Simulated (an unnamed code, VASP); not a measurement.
**InAs: VASP beside the unnamed code**

Aim: how closely do two programs agree when they are given the same cell, functional and k mesh? The cell is taken from a series of runs on this material, whose earlier steps may have relaxed, scaled, displaced or heated it; both programs get it as it stands.

Method: plane waves, with VASP 6.6.1 beside it; PBEsol, in the unnamed code.

**1. Starting point**

Symmetry: F-43m, No. 216, cubic system. The conventional cell has a = 6.026 Å, b = 6.026 Å, c = 6.026 Å, α = 90.00°, β = 90.00°, γ = 90.00°. In has 4 As at 2.61 Å nearest. Nearest to As lie 4 In at 2.61 Å. Farther neighbours are not listed.

**2. The unnamed code: zone-centre phonons, PBEsol**

The unnamed code runs on its PAW soft_1 files.

Second derivatives magnify differences that forces hide, and they need a tight electronic threshold.

File input.yaml:

```yaml
crystal:
  lattice:
    - [0.0, 3.0127947791, 3.0127947791]
    - [3.0127947791, 0.0, 3.0127947791]
    - [3.0127947791, 3.0127947791, 0.0]
  atoms:
    - { symbol: In, position: [0.0, 0.0, 0.0] }
    - { symbol: As, position: [0.25, 0.25, 0.25] }
kpoints:
  mp_grid: { grid: [12, 12, 12] }
hamiltonian:
  xc: pbesol
  pseudopotentials: { kind: paw, paw: { folder: soft_1 }, xc_functional: pbe }
scf:
  occupations: { method: methfessel_paxton, width: 0.2 }
output:
  eigenvalues: true
phonons:
  method: dfpt
  qmesh: [4, 4, 4]
  temperatures: { t_max: 1000, t_step: 50 }
  qpath:
    path:
      - [[0.0, 0.0, 0.0], [-0.5, -0.5, 0.0], [-0.375, -0.375, 0.25]]
      - [[-0.375, 0.0, 0.375], [0.0, 0.0, 0.0], [0.0, 0.0, 0.5], [-0.5, -0.25, 0.25], [-0.5, -0.5, 0.0]]
    npoints: 10
```

Launch:

```bash
$ dft run input.yaml --threads 4 --pin off --max-ram 10240MiB --backend cpu --events-out ev --progress --plain --runs-dir out
```

Numbers of over 12 decimals in the logs are rounded to 6 here.

Log:

```text
Warning: phonons: the dynamical matrix that this run interpolates holds no multipole term above the dipole-dipole one, and a site of this crystal is no centre of inversion, so its interpolated transverse optical and acoustic branches and sound speeds can stay off near Gamma, and the density of states and the thermodynamics with them. What a run solves at a wave vector of phonons.qpoints, Gamma apart, where the deck admits one, is free of this, and under fd what a larger phonons.supercell samples
Engine: dft, x86_64-unknown-linux-gnu
Pseudopotentials: kind: paw
Pseudopotential: In, paw, valence charge 13, recommended cutoff 420 eV (normal), soft_1/In.paw
Pseudopotential: As, paw, valence charge 15, recommended cutoff 420 eV (normal), soft_1/As.paw
Functional definition: PBEsol
  exchange = pbesol_x
  correlation = pbesol_c
Crystal: 2 atoms, lattice volume = 54.694 Å³
Basis set: ecut = 420 eV, 1067 PW (Γ), exchange–correlation on 60×60×60 points (8 copies of the dense FFT grid, shifted against one another)
Bands: 18, of which v1, the nominal top of the filled ones, is band 14 counted from 1 (13 counted from 0)
Symmetry: 24 space group operations
k-points: 72 of 1728 (time reversal used)
Non-local potential: In, projectors of the file, l = 0: 2, l = 1: 2, l = 2: 2, l = 3: 1
Non-local potential: As, projectors of the file, l = 0: 2, l = 1: 2, l = 2: 3, l = 3: 1
PAW form: soft (Blöchl's): semilocal exchange-correlation on the pseudo side does not see the compensation charge
PAW frozen core: In, regenerated for the run's functional, and the local potential with it (the file was generated under x = pbe(κ = 0.804, μ = 0.219515), c = pbe(β = 0.066725))
PAW frozen core: As, regenerated for the run's functional, and the local potential with it (the file was generated under x = pbe(κ = 0.804, μ = 0.219515), c = pbe(β = 0.066725))
PAW one-centre angular grid: In, 590 points (default); XC on 64 Gauss nodes
PAW one-centre angular grid: As, 590 points (default); XC on 64 Gauss nodes
Initial density: superposition of atomic densities (chi_scale 0.1, normalization cell, long waves kept (reshape's long-wave potential 0.00 eV rms))
Initial wavefunctions: pseudopotential atomic-orbital guess
Functional: x = pbesol(κ = 0.804, μ = 0.123457), c = pbesol(β = 0.046)
SCF iter   1: F=—  HF=-10338.980121 eV  |F-HF|=—  |Δ(HF+E_count)|=         —  Δρ=2.92e-2  dr2=3.73e-1  ethr=3.10e-3  ⟨swp⟩=5.2  Hψ=6573  notcnv=0
preconditioner: auto → none  [insulator: Δε(μ)=0.870 eV  Ē_g=14.727 eV  σ=0.200 eV  W_gap=0.68  n_scr=14 (ndim 8)  ℏωp=21.3 eV  f_vac=0.006  D(μ)=0.06/eV (n_scr^D=0)  ε∞_Penn≈3.1]
SCF iter   2: F=—  HF=-10338.899881 eV  |F-HF|=—  |Δ(HF+E_count)|=   8.02e-2  S|Δr|=    0.00e0  Δρ=1.32e-2  dr2=6.70e-2  ethr=1.33e-3  ⟨swp⟩=2.0  Hψ=2134  notcnv=0
SCF iter   3: F=—  HF=-10338.888686 eV  |F-HF|=—  |Δ(HF+E_count)|=   1.12e-2  S|Δr|=    0.00e0  Δρ=1.99e-3  dr2=4.88e-3  ethr=2.39e-4  ⟨swp⟩=3.0  Hψ=2229  notcnv=0
SCF iter   4: F=—  HF=-10338.886908 eV  |F-HF|=—  |Δ(HF+E_count)|=   1.78e-3  S|Δr|=    0.00e0  Δρ=6.22e-4  dr2=1.04e-4  ethr=1.74e-5  ⟨swp⟩=2.0  Hψ=2305  notcnv=0
SCF iter   5: F=—  HF=-10338.886935 eV  |F-HF|=—  |Δ(HF+E_count)|=   2.67e-5  S|Δr|=    0.00e0  Δρ=1.87e-4  dr2=6.89e-6  ethr=3.73e-7  ⟨swp⟩=3.0  Hψ=2305  notcnv=0
SCF iter   6: F=—  HF=-10338.886942 eV  |F-HF|=—  |Δ(HF+E_count)|=   6.83e-6  S|Δr|=    0.00e0  Δρ=1.87e-5  dr2=1.58e-7  ethr=2.46e-8  ⟨swp⟩=2.1  Hψ=1593  notcnv=0
SCF iter   7: F=—  HF=-10338.886942 eV  |F-HF|=—  |Δ(HF+E_count)|=   1.62e-7  S|Δr|=    0.00e0  Δρ=5.04e-6  dr2=1.09e-8  ethr=5.65e-10  ⟨swp⟩=2.0  Hψ=2294  notcnv=0
SCF iter   8: F=—  HF=-10338.886942 eV  |F-HF|=—  |Δ(HF+E_count)|=   6.40e-9  S|Δr|=    0.00e0  Δρ=8.87e-7  dr2=2.57e-10  ethr=3.88e-11  ⟨swp⟩=2.0  Hψ=2305  notcnv=0
SCF iter   9: F=-10338.886942 eV  HF=-10338.886942 eV  |F-HF|=9.09e-12  |Δ(HF+E_count)|=  5.02e-10  S|Δr|=    0.00e0  Δρ=9.88e-8  dr2=4.80e-12  ethr=1.00e-12  ⟨swp⟩=4.0  Hψ=6006  notcnv=0
SCF 1 converged in 9 iterations: F = -10338.886942 eV  dr2 = 4.80e-12
  greatest PAW one-centre occupation: 0.999 electrons in one spin orbital (limit 2), on the As atom at site 1 (counted from 0), in its partial waves of l = 2
Initial density: read from a saved state, or passed on in memory by an earlier SCF of this step, an earlier step, the calling program or the single point that the run made first
iter 1 solved again at ethr=3.81e-8 eV; its pass at ethr=3.10e-3 eV (dr2=1.07e-5 eV) is discarded
SCF iter   1: F=—  HF=-10338.886941 eV  |F-HF|=—  |Δ(HF+E_count)|=         —  Δρ=1.29e-7  dr2=5.37e-12  ethr=3.81e-8  ⟨swp⟩=3.0  Hψ=10133  notcnv=0
[...]
SCF 3 converged in 3 iterations: F = -10338.887108 eV  dr2 = 3.57e-11
NSCF: frozen V_eff on 31 k-points
phonons: the run's symmetry doesn't show that the Born effective charges vanish, and it interpolates frequencies without the dipole-dipole term. In a polar insulator or semiconductor they then lack LO-TO splitting, and the branches near Gamma, sound speeds, density of states, thermodynamics and thermal conductivity can be off. Where the input admits it, phonons.dielectric: true or phonons.non_analytic_term supplies t [...]
NSCF: frozen V_eff on 72 k-points
NSCF: frozen V_eff on 163 k-points
DFPT response loops at q = (0, 0, 0) (fractional): preconditioner auto → Kerker (q_TF=auto, 2.440 Å⁻¹) (partly filled bands, converged f_vac=0.085); β = 1.00, the filter's whole step (`scf.mixing.beta` (0.50) is not read by the response loops under this deck's `scf.mixing.preconditioner`; to damp them name `kerker` or `kerker_dos`, under which they read `scf.mixing.beta`, and type it under 1.00, their step now; both keys bind the ground state too); Broyden in place of MSR1
NSCF: frozen V_eff on 1872 k-points
DFPT response loops at q = (0, 0, 0.25) (fractional): mixed as the last ones told, above
NSCF: frozen V_eff on 952 k-points
DFPT response loops at q = (0, 0, -0.5) (fractional): mixed as the last ones told, above
NSCF: frozen V_eff on 1020 k-points
DFPT response loops at q = (0, 0.25, 0.25) (fractional): mixed as the last ones told, above
NSCF: frozen V_eff on 3456 k-points
DFPT response loops at q = (0, 0.25, -0.5) (fractional): mixed as the last ones told, above
NSCF: frozen V_eff on 1872 k-points
DFPT response loops at q = (0, 0.25, -0.25) (fractional): mixed as the last ones told, above
NSCF: frozen V_eff on 560 k-points
DFPT response loops at q = (0, -0.5, -0.5) (fractional): mixed as the last ones told, above
NSCF: frozen V_eff on 1020 k-points
DFPT response loops at q = (0.25, -0.5, -0.25) (fractional): mixed as the last ones told, above
SCF converged after 9 iterations
Stability not checked: this state was not tested for a lower state beside it, because cold or Methfessel-Paxton smearing, or corrected tetrahedra, fill the levels in a way that the test cannot read (fill_not_monotonic; see scf.lower_state_search)
Free energy (F): -10338.886942 eV
Harris-Foulkes:  -10338.886942 eV  (|F-HF|=9.09e-12)
Internal energy: -10338.887351 eV  (E = F + TS)
E sigma→0 (E₀):  -10338.887044 eV
Entropy (-TS):   0.000409 eV (0.204 meV/atom)
Fermi energy:    7.720064 eV
Step filling:    the computed levels leave a gap of 0.0000 eV = 0.0 smearing widths at the electron count; against every level under it full and every level over it empty, smearing changes F+E_penalty+E_count by +0.166 meV and its σ→0 estimate by +0.064 meV
--- Per-component energies (eV) ---
  E_band       = -317.255701
  E_kinetic    = 317.582098
  E_local      = -3464.764959  (includes V_loc(G=0)·N_el)
  E_nonlocal   = -63.426572
  E_hartree    = 1724.114991
  E_xc         = -211.821570
  E_vxc        = -163.592595  (∫ρ·V_xc dr)
  E_paw        = -6109.607107  (= ΣΔE_a)
  E_vpaw       = -391.283763  (= ΣTr[D̂ρ^β])
  E_aug_tail   = 0.000145  (compensation charges beyond the density's cutoff)
  E_ewald      = -2532.166710
  E_core_change = 1.202334  (= ΣΔE_core)
  E_smearing   = 0.000409  (= −TS)
  E_closure    = 0.000000  (closes the sum)
  Σ components = -10338.886942   (vs F -10338.886942, Δ=0.00e0)
--- Band table (eV; the first three rows and the last of 72) ---
  k-point 0: bands = [... 10 lower, -4.2844, 7.4427, 7.6777, 7.6777, 7.6777, 11.5504, 11.5504, 11.5504]
  k-point 1: bands = [... 10 lower, -4.2097, 6.3824, 7.5836, 7.5836, 8.4783, 11.5745, 11.6885, 11.6885]
  k-point 2: bands = [... 10 lower, -3.9939, 5.1337, 7.3557, 7.3557, 8.8925, 11.9476, 12.0026, 12.0026]
  k-point 71: bands = [... 10 lower, -2.1584, 1.9065, 4.6507, 4.7285, 11.8947, 11.9054, 12.6364, 13.6690]
--- Phonons (Γ-DFPT): 2 representative perturbations + reference (Σ response iterations 6) ---
  ASR residual: 6.608e-5 → 0.000e0 eV/Å²; symmetrization residual: 1.446e-5 eV/Å²
  ASR residual per site (eV/Å²): 6.61e-5 2.14e-5
  Γ frequencies (cm⁻¹): 0.00 0.00 0.00 216.63 216.63 216.63
--- Phonons (arbitrary-q DFPT): 8 irreducible q on the 4×4×4 mesh ---
  q = [0.0000, 0.0000, 0.0000] (star 1, of the zone-centre solve; hermiticity 3.70e-6, symmetrization 6.36e-12): -0.00 0.00 0.00 216.63 216.63 216.63
  q = [0.0000, 0.0000, 0.2500] (star 8, 2 solved perturbations on 936 of 1728 k-point pairs; hermiticity 3.07e-6, symmetrization 9.11e-13): 33.41 33.41 99.53 217.76 217.76 227.88
  q = [0.0000, 0.0000, -0.5000] (star 4, 2 solved perturbations on 476 of 1728 k-point pairs; hermiticity 2.67e-6, symmetrization 7.56e-12): 37.84 37.84 150.53 209.91 219.11 219.11
  q = [0.0000, 0.2500, 0.2500] (star 6, 4 solved perturbations in 1608 linear systems a pass and spin channel, the states on 510 of 1728 k-point pairs; hermiticity 3.31e-6, symmetrization 6.76e-13): 44.70 44.70 103.25 217.37 217.37 228.36
  q = [0.0000, 0.2500, -0.5000] (star 24, 4 solved perturbations in 5328 linear systems a pass and spin channel, the states on 1728 of 1728 k-point pairs; hermiticity 3.75e-6, symmetrization 7.04e-13): 46.44 65.96 140.14 200.53 218.79 228.72
  q = [0.0000, 0.2500, -0.2500] (star 12, 4 solved perturbations in 2892 linear systems a pass and spin channel, the states on 936 of 1728 k-point pairs; hermiticity 2.75e-6, symmetrization 1.98e-13): 46.28 66.90 124.98 203.27 217.32 231.14
  q = [0.0000, -0.5000, -0.5000] (star 3, 4 solved perturbations in 886 linear systems a pass and spin channel, the states on 280 of 1728 k-point pairs; hermiticity 3.61e-6, symmetrization 1.22e-12): 44.18 44.18 170.22 199.67 220.62 220.62
  q = [0.2500, -0.5000, -0.2500] (star 6, 4 solved perturbations in 1544 linear systems a pass and spin channel, the states on 510 of 1728 k-point pairs; hermiticity 3.18e-6, symmetrization 7.01e-13): 58.93 72.04 150.14 184.95 221.21 231.11
  sum rule: each row above includes the acoustic sum rule's correction from the zone centre's row sums; it moved no ω² by more than (0.40 cm⁻¹)²
  mesh force constants: q→R imaginary residual 2.15e-18; ASR residual 6.608e-5 → 0.000e0 eV/Å²; symmetrization residual 3.553e-15 eV/Å²
  interpolated dispersion: 62 rows × 6 modes
  density of states and harmonic sums: on the 20×20×20 q-mesh, interpolated from the force constants of a 4×4×4 supercell (no non-analytic term)
  largest difference from the sums on the solved wave vectors: F 1.14e-2 eV, S 1.54e-5 and C_V 4.01e-6 eV/K
  zero-point energy: 0.054751 eV/cell   skipped modes (ω ≤ 0): 3   left out of the sums: 6.25e-5 of the cell's modes: C_V's classical limit lies that fraction below 3 k_B per atom; for a crystal, a wire or a layer, F and S can be off by more, and a phonons.interpolated_qmesh denser along its periods is the remedy for the sampling
```

It took 3.5 min on 4 threads of Intel Xeon 6975P-C (Granite Rapids), shared host; peak memory 3.8 GiB.

The column dr2 measures how far the density is from self-consistency, as an energy; F and HF (Harris–Foulkes) agree once it is small.

[end of part 1 of 2]

[Lines on the potential files, build, host, timing and source positions are cut from VASP's logs without a mark.]

[Logs are printed without paths, hosts, clocks, repeated set-up lines and the standing remarks that a program may print on its own settings, such as how far it seeks lower states.]

[Hosts, paths, dates, database ids (printed as entryN), source tags and the programs' standing remarks are cut or masked in the printed files.]

[VASP runs that did not converge can be left out without a line of their own.]
